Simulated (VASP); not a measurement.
# CsHgBr3: Pb into a neighbouring Br vacancy

Wanted: the minimum-energy path in CsHgBr3 for this move: Pb into a neighbouring Br vacancy. The start is a cell from a database of measured crystal structures.

Program: VASP 6.6.1. Level of theory: PBEsol; plane waves and PAW (Hg, Cs_sv, Br), in the first sound run; inputs show where later runs differ. Results are calculated unless marked as measured.

The database entry behind the starting cell is an old determination (1928), so it need not match the best structure at ambient conditions.

## 1. The host crystal

It takes space group Pm-3m (No. 221, cubic). The conventional cell has a = 5.770 Å, b = 5.770 Å, c = 5.770 Å, α = 90.00°, β = 90.00°, γ = 90.00°. Nearest to Hg lie 6 Br at 2.88 Å. Nearest to Cs lie 12 Br at 4.08 Å. Nearest to Br lie 2 Hg at 2.88 Å and 4 Cs at 4.08 Å. Farther neighbours and most contacts between anions are not listed.

As a file:

```cif
data_structure
_symmetry_space_group_name_H-M 'P 1'
_symmetry_Int_Tables_number 1
_cell_length_a 5.7700
_cell_length_b 5.7700
_cell_length_c 5.7700
_cell_angle_alpha 90.000
_cell_angle_beta 90.000
_cell_angle_gamma 90.000
_cell_volume 192.10
loop_
_atom_site_label
_atom_site_type_symbol
_atom_site_fract_x
_atom_site_fract_y
_atom_site_fract_z
_atom_site_occupancy
Hg1 Hg 0.50000 0.50000 0.50000 1
Cs2 Cs 0.00000 0.00000 0.00000 1
Br3 Br 0.50000 0.50000 0.00000 1
Br4 Br 0.50000 0.00000 0.50000 1
Br5 Br 0.00000 0.50000 0.50000 1
```

## 2. Relax the host

First cell and atoms are relaxed at a raised cutoff, so that later runs start from this functional's own cell.

File INCAR:

```
SYSTEM = CsHgBr3
PREC = Accurate
ENCUT = 350
EDIFF = 1E-06
NELM = 120
ISMEAR = 0
SIGMA = 0.1
LREAL = .FALSE.
ALGO = Normal
GGA = PS
NBANDS = 27
LORBIT = 11
LWAVE = .FALSE.
LCHARG = .FALSE.
KPAR = 5
IBRION = 2
NSW = 40
ISIF = 3
EDIFFG = -0.02
POTIM = 0.4
```

File POSCAR:

```
CsHgBr3
1.0
    5.7700000000      0.0000000000      0.0000000000
    0.0000000000      5.7700000000      0.0000000000
    0.0000000000      0.0000000000      5.7700000000
Hg Cs Br
1 1 3
Direct
    0.5000000000      0.5000000000      0.5000000000
    0.0000000000      0.0000000000      0.0000000000
    0.5000000000      0.5000000000      0.0000000000
    0.5000000000      0.0000000000      0.5000000000
    0.0000000000      0.5000000000      0.5000000000
```

File KPOINTS:

```
Automatic mesh
0
Gamma
4 4 4
0 0 0
```

The projector-augmented-wave data sets are Hg, Cs_sv and Br (PBE family, release 64).

On the command line:

```console
mpirun -np 5 vasp_std
```

The program printed:

```text
[banner, memory and clock lines left out]
running    5 mpi-ranks, on    1 nodes
 distrk:  each k-point on    1 cores,    5 groups
 distr:  one band on    1 cores,    1 groups

 POSCAR found type information on POSCAR HgCsBr
 POSCAR found :  3 types and       5 ions
|                                                                             |
|           W    W    AA    RRRRR   N    N  II  N    N   GGGG   !!!           |
|           W    W   A  A   R    R  NN   N  II  NN   N  G    G  !!!           |
|           W    W  A    A  R    R  N N  N  II  N N  N  G       !!!           |
|           W WW W  AAAAAA  RRRRR   N  N N  II  N  N N  G  GGG   !            |
|           WW  WW  A    A  R   R   N   NN  II  N   NN  G    G                |
|           W    W  A    A  R    R  N    N  II  N    N   GGGG   !!!           |
|                                                                             |
|     For optimal performance we recommend to set                             |
|       NCORE = 2 up to number-of-cores-per-socket                            |
|     NCORE specifies how many cores store one orbital (NPAR=cpu/NCORE).      |
|     This setting can greatly improve the performance of VASP for DFT.       |
|     The default, NCORE=1 might be grossly inefficient on modern             |
|     multi-core architectures or massively parallel machines. Do your        |
|     Unfortunately you need to use the default for GW and RPA                |
|     calculations (for HF NCORE is supported but not extensively tested      |
|     yet).                                                                   |
|                                                                             |

|                                                                             |
|               ----> ADVICE to this user running VASP <----                  |
|                                                                             |
|     You enforced a specific xc type in the INCAR file but a different       |
|     [... a line on the potential file left out ...]
|     I HOPE YOU KNOW WHAT YOU ARE DOING!                                     |
|                                                                             |

 LDA part: xc-table for (Slater+PW92), standard interpolation
 POSCAR, INCAR and KPOINTS ok, starting setup
 FFT: planning ... GRIDC
 FFT: planning ... GRID_SOFT
 FFT: planning ... GRID
 WAVECAR not read
 entering main loop
       N       E                     dE             d eps       ncg     rms          rms(c)
DAV:   1     0.249597652096E+03    0.24960E+03   -0.14575E+04   540   0.975E+02
DAV:   2     0.665290161671E+01   -0.24294E+03   -0.23727E+03   688   0.231E+02
DAV:   3    -0.126046382252E+02   -0.19258E+02   -0.19199E+02   626   0.690E+01
DAV:   4    -0.128461402119E+02   -0.24150E+00   -0.24120E+00   655   0.832E+00
DAV:   5    -0.128487629541E+02   -0.26227E-02   -0.26209E-02   671   0.824E-01    0.673E+00
DAV:   6    -0.119687367432E+02    0.88003E+00   -0.16728E+00   662   0.131E+01    0.589E+00
DAV:   7    -0.118881424418E+02    0.80594E-01   -0.62529E-01   633   0.403E+00    0.322E+00
DAV:   8    -0.118809339374E+02    0.72085E-02   -0.10742E-01   652   0.258E+00    0.636E-01
DAV:   9    -0.118777388316E+02    0.31951E-02   -0.26042E-02   641   0.139E+00    0.187E-01
DAV:  10    -0.118777982455E+02   -0.59414E-04   -0.35528E-03   633   0.450E-01    0.930E-02
DAV:  11    -0.118778174119E+02   -0.19166E-04   -0.13116E-04   613   0.583E-02    0.471E-02
DAV:  12    -0.118778351592E+02   -0.17747E-04   -0.83850E-05   603   0.405E-02    0.149E-02
DAV:  13    -0.118778331402E+02    0.20190E-05   -0.73708E-06   682   0.131E-02    0.682E-03
DAV:  14    -0.118778334071E+02   -0.26689E-06   -0.95371E-07   392   0.756E-03
   1 F= -.11877833E+02 E0= -.11875846E+02  d E =-.118778E+02
 curvature:   0.00 expect dE= 0.000E+00 dE for cont linesearch  0.000E+00
 trial: gam= 0.00000 g(F)=  0.000E+00 g(S)=  0.228E+00 ort = 0.000E+00 (trialstep = 0.100E+01)
 search vector abs. value=  0.228E+00
 bond charge predicted
       N       E                     dE             d eps       ncg     rms          rms(c)
DAV:   1    -0.136717565332E+02   -0.17939E+01   -0.34957E+01   549   0.393E+01    0.742E+00
DAV:   2    -0.122761702522E+02    0.13956E+01   -0.30636E+00   565   0.143E+01    0.250E+00
DAV:   3    -0.120623112453E+02    0.21386E+00   -0.69041E-01   568   0.464E+00    0.203E+00
DAV:   4    -0.120484979683E+02    0.13813E-01   -0.38697E-02   566   0.122E+00    0.409E-01
DAV:   5    -0.120474399702E+02    0.10580E-02   -0.43734E-03   592   0.552E-01    0.290E-01
DAV:   6    -0.120475715274E+02   -0.13156E-03   -0.78063E-04   566   0.180E-01    0.801E-02
DAV:   7    -0.120475819141E+02   -0.10387E-04   -0.26255E-04   624   0.139E-01    0.431E-02
DAV:   8    -0.120475791144E+02    0.27996E-05   -0.27926E-05   613   0.483E-02    0.703E-03
DAV:   9    -0.120475801379E+02   -0.10235E-05   -0.31617E-06   519   0.971E-03    0.335E-03
DAV:  10    -0.120475801333E+02    0.45466E-08   -0.64792E-07   407   0.676E-03
   2 F= -.12047580E+02 E0= -.12045593E+02  d E =-.169747E+00
[...]
3 F= -.12082600E+02 E0= -.12080614E+02  d E =-.204767E+00
 curvature:  -0.85 expect dE=-0.235E-03 dE for cont linesearch -0.235E-03
 ZBRENT: extrapolating
 opt :   1.6515  next Energy=   -12.082801 (dE=-0.205E+00)
 bond charge predicted
       N       E                     dE             d eps       ncg     rms          rms(c)
DAV:   1    -0.120869989713E+02   -0.43992E-02   -0.92416E-02   543   0.211E+00    0.399E-01
DAV:   2    -0.120834493090E+02    0.35497E-02   -0.73060E-03   575   0.700E-01    0.153E-01
DAV:   3    -0.120828524371E+02    0.59687E-03   -0.16092E-03   554   0.242E-01    0.133E-01
DAV:   4    -0.120827987494E+02    0.53688E-04   -0.13673E-04   571   0.639E-02    0.248E-02
DAV:   5    -0.120827963657E+02    0.23837E-05   -0.28936E-05   599   0.466E-02    0.134E-02
DAV:   6    -0.120827971306E+02   -0.76488E-06   -0.24717E-06   496   0.108E-02
   4 F= -.12082797E+02 E0= -.12080811E+02  d E =-.204964E+00
 curvature:  -0.72 expect dE=-0.742E-05 dE for cont linesearch -0.742E-05
 trial: gam= 0.00000 g(F)=  0.357E-65 g(S)=  0.103E-04 ort =-0.153E-02 (trialstep = 0.113E+01)
 search vector abs. value=  0.103E-04
 reached required accuracy - stopping structural energy minimisation
```

The job ended after 27 s (5 MPI ranks of Intel Xeon Platinum 8488C (Sapphire Rapids), shared host; peak memory 1.1 GiB).

The logs omit lines about the potential files and the build; timing stands in the text.

From OUTCAR (step 2):

```text
ion  position               nearest neighbor table
   1  0.500  0.500  0.500-   3 2.88   4 2.88   5 2.88   3 2.88   4 2.88   5 2.88
   2  0.000  0.000  0.000-
   3  0.500  0.500  0.000-   1 2.88   1 2.88
   4  0.500  0.000  0.500-   1 2.88   1 2.88
   5  0.000  0.500  0.500-   1 2.88   1 2.88

  LATTYP: Found a simple cubic cell.
 ALAT       =     5.7700000000

 Subroutine GETGRP returns: Found 48 space group operations
 (whereof 48 operations were pure point group operations)

The static configuration has the point symmetry O_h .

 Found     10 irreducible k-points:

   k-points           NKPTS =     10   k-points in BZ     NKDIM =     10   number of bands    NBANDS=     27

   dimension x,y,z NGX =    36 NGY =   36 NGZ =   36
   dimension x,y,z NGXF=    72 NGYF=   72 NGZF=   72

   ENCUT  =  350.0 eV  25.72 Ry    5.07 a.u.   8.80  8.80  8.80*2*pi/ulx,y,z

   NELECT =      42.0000    total number of electrons

 k-points in reciprocal lattice and weights: Automatic mesh
   0.00000000  0.00000000  0.00000000       0.016
   0.25000000  0.00000000  0.00000000       0.094
   0.50000000  0.00000000  0.00000000       0.047
   0.25000000  0.25000000  0.00000000       0.188
   0.50000000  0.25000000  0.00000000       0.188
   0.50000000  0.50000000  0.00000000       0.047
   0.25000000  0.25000000  0.25000000       0.125
   0.50000000  0.25000000  0.25000000       0.188
   0.50000000  0.50000000  0.25000000       0.094
   0.50000000  0.50000000  0.50000000       0.016

 average (electrostatic) potential at core
       1 -41.9449       2 -49.3144       3 -64.2935       4 -64.2935       5 -64.2935

 E-fermi :   0.4436

 k-point     1 :       0.0000    0.0000    0.0000
  band No.  band energies     occupation
    ...
     18      -1.0383      2.00000
     19      -1.0383      2.00000
     20      -0.7485      2.00000
     21      -0.7485      2.00000
     22      -0.7485      2.00000
     23       4.5235      0.00000
     24       5.2209      0.00000
     25       5.2209      0.00000
     26       6.3711      0.00000
     27       6.3711      0.00000

 k-point     2 :       0.2500    0.0000    0.0000
  band No.  band energies     occupation
    ...
     17      -1.1481      2.00000
     18      -1.0629      2.00000
     19      -1.0629      2.00000
     20      -0.8294      2.00000
     21      -0.8294      2.00000
     22       0.8460      0.00000
     23       5.2434      0.00000
     24       5.7133      0.00000
     25       5.8047      0.00000
     26       6.5414      0.00000
    ...

 k-point     3 :       0.5000    0.0000    0.0000
  band No.  band energies     occupation
    ...
     17      -1.2503      2.00000
     18      -1.0271      2.00000
     19      -1.0271      2.00000
     20      -0.9653      2.00000
     21      -0.9653      2.00000
     22       2.6194      0.00000
     23       6.0938      0.00000
     24       6.5727      0.00000
     25       6.7085      0.00000
     26       6.7826      0.00000
    ...

  Total        0.0210500      0.0210500      0.0210500      0.0000000     -0.0000000      0.0000000
  in kB        0.1984118      0.1984118      0.1984118      0.0000000     -0.0000000      0.0000000
  external PRESSURE =       0.1984118 kB  Pullay stress =       0.0000000 kB

  energy-cutoff  :      350.00
  volume of cell :      169.98
      direct lattice vectors                 reciprocal lattice vectors
     5.539427412  0.000000000  0.000000000     0.180524073  0.000000000 -0.000000000
    -0.000000000  5.539427412 -0.000000000    -0.000000000  0.180524073 -0.000000000
     0.000000000  0.000000000  5.539427412    -0.000000000  0.000000000  0.180524073

 POSITION                                       TOTAL-FORCE (eV/Angst)
 -----------------------------------------------------------------------------------
      2.76971      2.76971      2.76971        -0.000000      0.000000      0.000000
      0.00000      0.00000      0.00000         0.000000     -0.000000      0.000000
      2.76971      2.76971      0.00000         0.000000     -0.000000      0.000000
      2.76971      0.00000      2.76971         0.000000     -0.000000      0.000000
      0.00000      2.76971      2.76971        -0.000000     -0.000000      0.000000
 -----------------------------------------------------------------------------------
    total drift:                                0.000000      0.000000      0.000000

  FREE ENERGIE OF THE ION-ELECTRON SYSTEM (eV)
  ---------------------------------------------------
  free  energy   TOTEN  =       -12.0827971306 eV

  energy  without entropy=      -12.0788243689  energy(sigma->0) =      -12.08081075

 reached required accuracy - stopping structural energy minimisation

 total charge
# of ion       s       p       d       tot
------------------------------------------
    1        0.625   0.305   9.432  10.362
    2        1.850   4.696   0.020   6.566
    3        1.609   3.201   0.014   4.823
    4        1.609   3.201   0.014   4.823
    5        1.609   3.201   0.014   4.823
--------------------------------------------------
tot          7.302  14.604   9.492  31.398

[... 3 further parts left out ...]
```

CONTCAR:

```
CsHgBr3
   1.00000000000000
     5.5394274123807383    0.0000000000000000    0.0000000000000000
    -0.0000000000000000    5.5394274123807383   -0.0000000000000000
     0.0000000000000000    0.0000000000000000    5.5394274123807383
  Hg              Cs              Br
     1     1     3
Direct
     0.5000000000000000    0.5000000000000000    0.5000000000000000
     0.0000000000000000    0.0000000000000000    0.0000000000000000
     0.5000000000000000    0.5000000000000000    0.0000000000000000
     0.5000000000000000    0.0000000000000000    0.5000000000000000
     0.0000000000000000    0.5000000000000000    0.5000000000000000
```

The k-mesh is coarse for a metal. The PAW data sets were made with PBE, which is usual practice but a small mismatch for other functionals. After so large a change of volume the plane waves of the start cell no longer fit, so the final stress carries a basis-set error. The run keeps the 48 symmetry operations of its start, so it cannot find a distortion of lower symmetry.

Relaxation path:

```tsv
step	energy less that of the first step (eV)	largest force (eV/Å)	pressure (GPa)	volume (Å³)
1	0.0000	0.0000	-2.61	192.10
2	-0.1697	0.0000	-1.27	178.49
3	-0.2048	0.0000	-0.10	170.63
4	-0.2050	0.0000	0.02	169.98
```

```tsv
conventional cell, symmetrised	before	after	change
a (Å)	5.770	5.539	-4.0 %
b (Å)	5.770	5.539	-4.0 %
c (Å)	5.770	5.539	-4.0 %
volume (Å³/atom)	38.42	34.00	-11.5 %
```

The relaxed structure:

```cif
data_structure
_symmetry_space_group_name_H-M 'P 1'
_symmetry_Int_Tables_number 1
_cell_length_a 5.5394
_cell_length_b 5.5394
_cell_length_c 5.5394
_cell_angle_alpha 90.000
_cell_angle_beta 90.000
_cell_angle_gamma 90.000
_cell_volume 169.98
loop_
_atom_site_label
_atom_site_type_symbol
_atom_site_fract_x
_atom_site_fract_y
_atom_site_fract_z
_atom_site_occupancy
Hg1 Hg 0.50000 0.50000 0.50000 1
Cs2 Cs 0.00000 0.00000 0.00000 1
Br3 Br 0.50000 0.50000 0.00000 1
Br4 Br 0.50000 0.00000 0.50000 1
Br5 Br 0.00000 0.50000 0.50000 1
```

This step gave:

| Item | Value |
| --- | --- |
| electronic cycles | 39 |
| electrons | 42 |
| free energy (TOTEN) | -12.08 eV |
| energy at zero smearing | -12.08 eV |
| Fermi energy | 0.4436 eV |
| labelled metallic, from the levels on this mesh | yes |

The run ended after 4 ionic steps, 0.205 eV below its first step, once forces and stress met EDIFFG = -0.02.

(Continued in part 2 of 5.)

[Lines on the potential files, build, host, timing and source positions are cut from VASP's logs without a mark.]

[Logs are printed without paths, hosts, clocks, repeated set-up lines and the standing remarks that a program may print on its own settings, such as how far it seeks lower states.]

[Hosts, paths, dates, database ids (printed as entryN), source tags and the programs' standing remarks are cut or masked in the printed files.]

[Runs that stopped without an error message from VASP are left out.]
